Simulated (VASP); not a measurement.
## CdSe (Cadmoselite): optical spectrum

What does the band structure of CdSe (Cadmoselite) give for its optical response? The cell is of the wurtzite type, one of the forms listed for this formula. Left out of this account: 1 further run (dielectric: left out by a picked rule on small gaps (direct gap under 1 eV, or under 0.5 eV with spin-orbit coupling)). The start is a cell from a database of measured crystal structures.

Main program and level: VASP 6.6.1; PBE; plane waves and PAW (Cd, Se), in the first sound run; inputs show where later runs differ.

The database entry behind the starting cell differs from later determinations by our own check (inner coordinate of an old entry), so it need not match the best structure at ambient conditions.

**1. Set-up**

Symmetry: P6_3mc, No. 186, hexagonal system. The conventional cell has a = 4.300 Å, b = 4.300 Å, c = 7.020 Å, α = 90.00°, β = 90.00°, γ = 120.00°. Nearest to Cd lie 4 Se at 2.61 to 2.70 Å. Se has 4 Cd at 2.61 to 2.70 Å nearest. Farther neighbours and most contacts between anions are not listed.

Coordinates:

```cif
data_structure
_symmetry_space_group_name_H-M 'P6_3mc'
_symmetry_Int_Tables_number 186
_cell_length_a 4.3000
_cell_length_b 4.3000
_cell_length_c 7.0200
_cell_angle_alpha 90.000
_cell_angle_beta 90.000
_cell_angle_gamma 120.000
_cell_volume 112.41
loop_
_atom_site_label
_atom_site_type_symbol
_atom_site_symmetry_multiplicity
_atom_site_Wyckoff_symbol
_atom_site_fract_x
_atom_site_fract_y
_atom_site_fract_z
_atom_site_occupancy
Cd1 Cd 2 b 0.66667 0.33333 0.50000 1
Se1 Se 2 b 0.66667 0.33333 0.88500 1
```

**2. Ground state**

The ground state comes first.

INCAR reads:

```
SYSTEM = CdSe
PREC = Accurate
ENCUT = 400
EDIFF = 1E-07
NELM = 100
ISMEAR = 0
SIGMA = 0.05
LREAL = .FALSE.
ALGO = Normal
GGA = PE
NBANDS = 24
LORBIT = 11
LWAVE = .FALSE.
LCHARG = .FALSE.
KPAR = 4
```

POSCAR reads:

```
CdSe
1.0
    4.3000000000      0.0000000000      0.0000000000
   -2.1500000000      3.7239092363      0.0000000000
    0.0000000000      0.0000000000      7.0200000000
Cd Se
2 2
Direct
    0.6666666667      0.3333333333      0.5000000000
    0.3333333333      0.6666666667      0.0000000000
    0.6666666667      0.3333333333      0.8850000000
    0.3333333333      0.6666666667      0.3850000000
```

KPOINTS reads:

```
Automatic mesh
0
Gamma
6 6 3
0 0 0
```

PAW data sets: Cd and Se (PBE family, release 64).

On the command line:

```console
$ mpirun -np 4 vasp_std
```

Log:

```text
[banner, memory and clock lines left out]
running    4 mpi-ranks, on    1 nodes
 distrk:  each k-point on    1 cores,    4 groups
 distr:  one band on    1 cores,    1 groups

 POSCAR found type information on POSCAR CdSe
 POSCAR found :  2 types and       4 ions
 LDA part: xc-table for (Slater+PW92), standard interpolation
 POSCAR, INCAR and KPOINTS ok, starting setup
 FFT: planning ... GRIDC
 FFT: planning ... GRID_SOFT
 FFT: planning ... GRID
 WAVECAR not read
 entering main loop
       N       E                     dE             d eps       ncg     rms          rms(c)
DAV:   1     0.211112316580E+03    0.21111E+03   -0.15170E+04   672   0.110E+03
DAV:   2    -0.146456432982E+01   -0.21258E+03   -0.20789E+03   768   0.302E+02
DAV:   3    -0.115822512707E+02   -0.10118E+02   -0.10087E+02   832   0.677E+01
DAV:   4    -0.116503422105E+02   -0.68091E-01   -0.68076E-01   736   0.536E+00
DAV:   5    -0.116508883117E+02   -0.54610E-03   -0.54601E-03   848   0.435E-01    0.894E+00
DAV:   6    -0.109278777508E+02    0.72301E+00   -0.14550E+00   808   0.118E+01    0.700E+00
DAV:   7    -0.108942175915E+02    0.33660E-01   -0.60789E-01   784   0.408E+00    0.257E+00
DAV:   8    -0.108915674862E+02    0.26501E-02   -0.66962E-02   720   0.270E+00    0.391E-01
DAV:   9    -0.108915866256E+02   -0.19139E-04   -0.88117E-03   752   0.114E+00    0.118E-01
DAV:  10    -0.108917190905E+02   -0.13246E-03   -0.97659E-04   784   0.355E-01    0.739E-02
DAV:  11    -0.108918137207E+02   -0.94630E-04   -0.21123E-04   712   0.895E-02    0.212E-02
DAV:  12    -0.108918078240E+02    0.58967E-05   -0.67282E-05   856   0.889E-02    0.100E-02
DAV:  13    -0.108918090749E+02   -0.12509E-05   -0.14547E-05   720   0.375E-02    0.454E-03
DAV:  14    -0.108918093033E+02   -0.22838E-06   -0.10319E-06   752   0.512E-03    0.275E-03
DAV:  15    -0.108918094058E+02   -0.10252E-06   -0.21375E-07   592   0.450E-03    0.134E-03
DAV:  16    -0.108918094939E+02   -0.88115E-07   -0.30893E-08   528   0.118E-03
   1 F= -.10891809E+02 E0= -.10891809E+02  d E =-.113174E-13
```

Run time: 11 s. Hardware: 4 MPI ranks of Intel Xeon Platinum 8259CL at 2.50GHz (Skylake/Cascade Lake), shared host; peak memory 0.74 GiB; 35 s of CPU time.

The logs omit lines about the potential files and the build; timing stands in the text.

Parts of OUTCAR (step 2):

```text
ion  position               nearest neighbor table
   1  0.667  0.333  0.500-   4 2.61   4 2.61   4 2.61   3 2.70
   2  0.333  0.667  0.000-   3 2.61   3 2.61   3 2.61   4 2.70
   3  0.667  0.333  0.885-   2 2.61   2 2.61   2 2.61   1 2.70
   4  0.333  0.667  0.385-   1 2.61   1 2.61   1 2.61   2 2.70

  LATTYP: Found a hexagonal cell.
 ALAT       =     4.3000000000
 C/A-ratio  =     1.6325581395

 Subroutine GETGRP returns: Found 12 space group operations
 (whereof  6 operations were pure point group operations)

The static configuration has the point symmetry C_3v.
 The point group associated with its full space group is C_6v.

 Found     14 irreducible k-points:

   k-points           NKPTS =     14   k-points in BZ     NKDIM =     14   number of bands    NBANDS=     24

   dimension x,y,z NGX =    28 NGY =   28 NGZ =   48
   dimension x,y,z NGXF=    56 NGYF=   56 NGZF=   96

   ENCUT  =  400.0 eV  29.40 Ry    5.42 a.u.   7.01  7.01 11.45*2*pi/ulx,y,z

   NELECT =      36.0000    total number of electrons

 k-points in reciprocal lattice and weights: Automatic mesh
   0.00000000  0.00000000  0.00000000       0.009
   0.16666667 -0.00000000  0.00000000       0.056
   0.33333333 -0.00000000  0.00000000       0.056
   0.50000000 -0.00000000  0.00000000       0.028
   0.16666667  0.16666667  0.00000000       0.056
   0.33333333  0.16666667  0.00000000       0.111
   0.33333333  0.33333333  0.00000000       0.019
   0.00000000  0.00000000  0.33333333       0.019
   0.16666667 -0.00000000  0.33333333       0.111
[...]
0.33333333  0.16666667  0.33333333       0.222
   0.33333333  0.33333333  0.33333333       0.037

 average (electrostatic) potential at core
       1 -39.9781       2 -39.9781       3 -56.4340       4 -56.4340

 E-fermi :   1.1879

 k-point     1 :       0.0000    0.0000    0.0000
  band No.  band energies     occupation
    ...
     14       0.2213      2.00000
     15       0.2213      2.00000
     16       0.9299      2.00000
     17       0.9398      2.00000
     18       0.9398      2.00000
     19       1.6392      0.00000
     20       3.0543      0.00000
     21       6.8127      0.00000
     22       6.8127      0.00000
     23       7.0719      0.00000
    ...

 k-point     2 :       0.1667   -0.0000    0.0000
  band No.  band energies     occupation
    ...
     14      -0.8623      2.00000
     15      -0.4854      2.00000
     16      -0.1129      2.00000
     17       0.7235      2.00000
     18       0.7418      2.00000
     19       2.9593      0.00000
     20       4.0437      0.00000
     21       6.2178      0.00000
     22       7.1380      0.00000
     23       7.2388      0.00000
    ...

 k-point     3 :       0.3333   -0.0000    0.0000
  band No.  band energies     occupation
    ...
     14      -2.1400      2.00000
     15      -1.7055      2.00000
     16      -0.6722      2.00000
     17       0.1733      2.00000
     18       0.3050      2.00000
     19       3.9487      0.00000
     20       4.3557      0.00000
     21       6.0442      0.00000
     22       6.7830      0.00000
     23       7.6100      0.00000
    ...

  Total        2.5764946      2.5764946      1.0960962      0.0000000      0.0000000      0.0000000
  in kB       36.7227478     36.7227478     15.6226466      0.0000000      0.0000000      0.0000000
  external PRESSURE =      29.6893808 kB  Pullay stress =       0.0000000 kB

  energy-cutoff  :      400.00
  volume of cell :      112.41
      direct lattice vectors                 reciprocal lattice vectors
     4.300000000  0.000000000  0.000000000     0.232558140  0.134267504  0.000000000
    -2.150000000  3.723909236  0.000000000     0.000000000  0.268535009  0.000000000
     0.000000000  0.000000000  7.020000000     0.000000000  0.000000000  0.142450142

 POSITION                                       TOTAL-FORCE (eV/Angst)
 -----------------------------------------------------------------------------------
      2.15000      1.24130      3.51000         0.000000     -0.000000      0.292170
     -0.00000      2.48261      0.00000        -0.000000      0.000000      0.292170
      2.15000      1.24130      6.21270         0.000000      0.000000     -0.292170
     -0.00000      2.48261      2.70270        -0.000000     -0.000000     -0.292170
 -----------------------------------------------------------------------------------
    total drift:                               -0.000000     -0.000000      0.000161

  FREE ENERGIE OF THE ION-ELECTRON SYSTEM (eV)
  ---------------------------------------------------
  free  energy   TOTEN  =       -10.8918094939 eV

  energy  without entropy=      -10.8918094939  energy(sigma->0) =      -10.89180949

 total charge
# of ion       s       p       d       tot
------------------------------------------
    1        0.445   0.316   9.552  10.312
    2        0.445   0.316   9.552  10.312
    3        1.443   2.401   0.022   3.867
    4        1.443   2.401   0.022   3.867
--------------------------------------------------
tot          3.775   5.434  19.148  28.358

[... 3 further parts left out ...]
```

The gap is read on the k-mesh alone, so it is an upper bound where the band edges lie off the mesh.

A gap read on the k-mesh alone can miss the band edges.

This step gave:

| Item | Value |
| --- | --- |
| free energy (TOTEN) | -10.89 eV |
| Fermi energy | 1.188 eV |
| pressure | 2.969 GPa |
| gap on the k-mesh | 0.6994 eV |
| least direct gap on the k-mesh | 0.6994 eV |

The cell has a gap of 0.699 eV on this mesh and a pressure of +3.0 GPa, which holds the misfit of the given cell and coordinates with this functional, and any error of cutoff, mesh and data sets. Spin-orbit coupling is left out, which can shift or reorder these edges. Forces of up to 0.29 eV/Å remain in these settings.

**3. Spectrum**

LOPTICS sums the direct transitions; the mesh is finer and NBANDS larger than for the ground state.

Changes to INCAR since step 2:

```diff
@@ -10,4 +10,3 @@
 GGA = PE
-NBANDS = 24
-LORBIT = 11
+NBANDS = 68
 LWAVE = .FALSE.
@@ -15 +14,4 @@
 KPAR = 4
+LOPTICS = .TRUE.
+NEDOS = 2000
+CSHIFT = 0.1
```

POSCAR is that of step 2.

KPOINTS reads:

```
Automatic mesh
0
Gamma
9 9 5
0 0 0
```

On the command line:

```console
$ mpirun -np 4 vasp_std
```

Log:

```text
[... set-up lines as in an earlier step ...]
 entering main loop
       N       E                     dE             d eps       ncg     rms          rms(c)
DAV:   1     0.269552155178E+03    0.26955E+03   -0.12008E+04  4896   0.387E+02
DAV:   2     0.376633997587E+01   -0.26579E+03   -0.23599E+03  5632   0.144E+02
DAV:   3    -0.115754225294E+02   -0.15342E+02   -0.15152E+02  5756   0.376E+01
DAV:   4    -0.116541726795E+02   -0.78750E-01   -0.78727E-01  5616   0.280E+00
DAV:   5    -0.116544616702E+02   -0.28899E-03   -0.28898E-03  5604   0.145E-01    0.893E+00
DAV:   6    -0.109441384743E+02    0.71032E+00   -0.22256E-01  5880   0.417E+00    0.692E+00
DAV:   7    -0.108970379184E+02    0.47101E-01   -0.17151E-01  5720   0.122E+00    0.261E+00
DAV:   8    -0.108983596290E+02   -0.13217E-02   -0.29667E-02  5452   0.800E-01    0.373E-01
DAV:   9    -0.108983311228E+02    0.28506E-04   -0.14736E-03  5744   0.190E-01    0.141E-01
DAV:  10    -0.108985574025E+02   -0.22628E-03   -0.23191E-04  5432   0.590E-02    0.651E-02
DAV:  11    -0.108986440176E+02   -0.86615E-04   -0.49291E-05  5492   0.193E-02    0.183E-02
DAV:  12    -0.108986528145E+02   -0.87969E-05   -0.55038E-06  5724   0.600E-03    0.703E-03
DAV:  13    -0.108986542775E+02   -0.14630E-05   -0.19069E-06  5404   0.340E-03    0.156E-03
DAV:  14    -0.108986543230E+02   -0.45523E-07   -0.62012E-08  5624   0.820E-04
   1 F= -.10898654E+02 E0= -.10898654E+02  d E =-.177686E-10
 optical routines
 imaginary and real dielectric function
 recalculating local potential from charge density
 direction            1
 direction            2
 direction            3
```

Elapsed: 50 s, on 4 MPI ranks; peak memory 1.4 GiB; 2.7 min of CPU time.

OUTCAR, selected parts (step 3):

```text
 Found     36 irreducible k-points:

   k-points           NKPTS =     36   k-points in BZ     NKDIM =     36   number of bands    NBANDS=     68

   NELECT =      36.0000    total number of electrons

 E-fermi :   1.1367

 k-point     1 :       0.0000    0.0000    0.0000
  band No.  band energies     occupation
    ...
     14       0.2187      2.00000
     15       0.2187      2.00000
     16       0.9269      2.00000
     17       0.9369      2.00000
     18       0.9369      2.00000
     19       1.6377      0.00000
     20       3.0533      0.00000
     21       6.8120      0.00000
     22       6.8120      0.00000
     23       7.0711      0.00000
    ...

 k-point     2 :       0.1111    0.0000    0.0000
  band No.  band energies     occupation
    ...
     14      -0.3611      2.00000
     15       0.0551      2.00000
     16       0.0558      2.00000
     17       0.8358      2.00000
     18       0.8483      2.00000
     19       2.4717      0.00000
     20       3.6181      0.00000
     21       6.4342      0.00000
     22       7.0254      0.00000
     23       7.2191      0.00000
    ...

  Total        2.5667876      2.5667876      1.0940201      0.0000000      0.0000000      0.0000000
  in kB       36.5843934     36.5843934     15.5930563      0.0000000      0.0000000      0.0000000
  external PRESSURE =      29.5872810 kB  Pullay stress =       0.0000000 kB

 POSITION                                       TOTAL-FORCE (eV/Angst)
 -----------------------------------------------------------------------------------
      2.15000      1.24130      3.51000         0.000000     -0.000000      0.291405
     -0.00000      2.48261      0.00000        -0.000000     -0.000000      0.291405
      2.15000      1.24130      6.21270         0.000000      0.000000     -0.291405
     -0.00000      2.48261      2.70270         0.000000     -0.000000     -0.291405
 -----------------------------------------------------------------------------------
    total drift:                               -0.000000     -0.000000      0.000176

  FREE ENERGIE OF THE ION-ELECTRON SYSTEM (eV)
  ---------------------------------------------------
  free  energy   TOTEN  =       -10.8986543230 eV

  energy  without entropy=      -10.8986543230  energy(sigma->0) =      -10.89865432

 plasma frequency squared (from intraband transitions) (eV^2)
  --------------------------------------------------------------------------------------
       0.000       0.000       0.000
       0.000       0.000       0.000
       0.000       0.000       0.000

[... 7 parts as in an earlier step ...]

[... 6 further parts left out ...]
```

These are independent-particle spectra without excitons or local fields, and fine structure depends on the mesh and on CSHIFT.

Numbers from this step:

| Quantity | Value |
| --- | --- |
| free energy (TOTEN) | -10.90 eV |
| Fermi energy | 1.137 eV |
| pressure | 2.959 GPa |
| gap on the k-mesh | 0.7008 eV |
| least direct gap on the k-mesh | 0.7008 eV |

The imaginary dielectric function has structure finer than the step of the table below, so its rows give means over 1 eV, whole bins alone (the curve runs from 0 to 25.0 eV). Peaks (eV: height): xx 0.7: 5.20, 1.6: 3.74, 3.0: 5.20, 3.9: 7.90, 4.6: 10.4, 5.0: 7.77, 6.2: 9.51; zz 0.7: 5.42, 1.6: 4.79, 3.6: 9.02, 4.1: 12.7, 5.0: 6.14, 6.2: 9.72, 7.6: 6.54.

Absorption under the direct gap is the tail of the CSHIFT broadening, and fine structure depends on the mesh. Table of imaginary dielectric function by photon energy; means over each step:

```
photon energy (eV)     xx     zz
                 1   1.86   1.95
                 2   2.29   2.25
                 3   3.84   3.20
                 4   7.11   9.00
                 5   7.13   5.96
                 6   7.91   7.60
                 7   6.65   5.93
                 8   4.10   4.18
                 9   2.28   2.39
                10   1.54   1.62
                11   1.38   1.24
                12  0.851  0.916
                13  0.824  0.801
                14  0.811  0.909
                15  0.667  0.661
                16  0.558  0.562
                17  0.487  0.469
                18  0.423  0.392
                19  0.426  0.428
                20  0.406  0.453
                21  0.401  0.455
                22  0.334  0.351
                23  0.291  0.290
                24  0.291  0.295
```

Table of real dielectric function by photon energy:

```
photon energy (eV)       xx      zz
                 0     8.93    8.93
                 1     6.50    6.37
                 2     8.38    7.31
                 3     7.94    7.84
                 4     5.63    9.42
                 5     3.62    2.86
                 6     2.56    4.22
                 7    -1.55   -1.24
                 8    -2.84   -2.23
                 9    -1.52   -1.30
                10   -0.981   -1.19
                11   -0.788  -0.775
                12   -0.455  -0.189
                13  -0.0601  -0.134
                14  0.00703  0.0283
                15   0.0728  0.0948
                16    0.104  0.0721
                17    0.342   0.337
                18    0.301   0.365
                19    0.493   0.543
                20    0.500   0.562
                21    0.456   0.471
                22    0.471   0.445
                23    0.569   0.577
                24    0.540   0.549
```

(Part 1 of 2 ends here.)

[Lines on the potential files, build, host, timing and source positions are cut from VASP's logs without a mark.]

[Logs are printed without paths, hosts, clocks, repeated set-up lines and the standing remarks that a program may print on its own settings, such as how far it seeks lower states.]

[Hosts, paths, dates, database ids (printed as entryN), source tags and the programs' standing remarks are cut or masked in the printed files.]
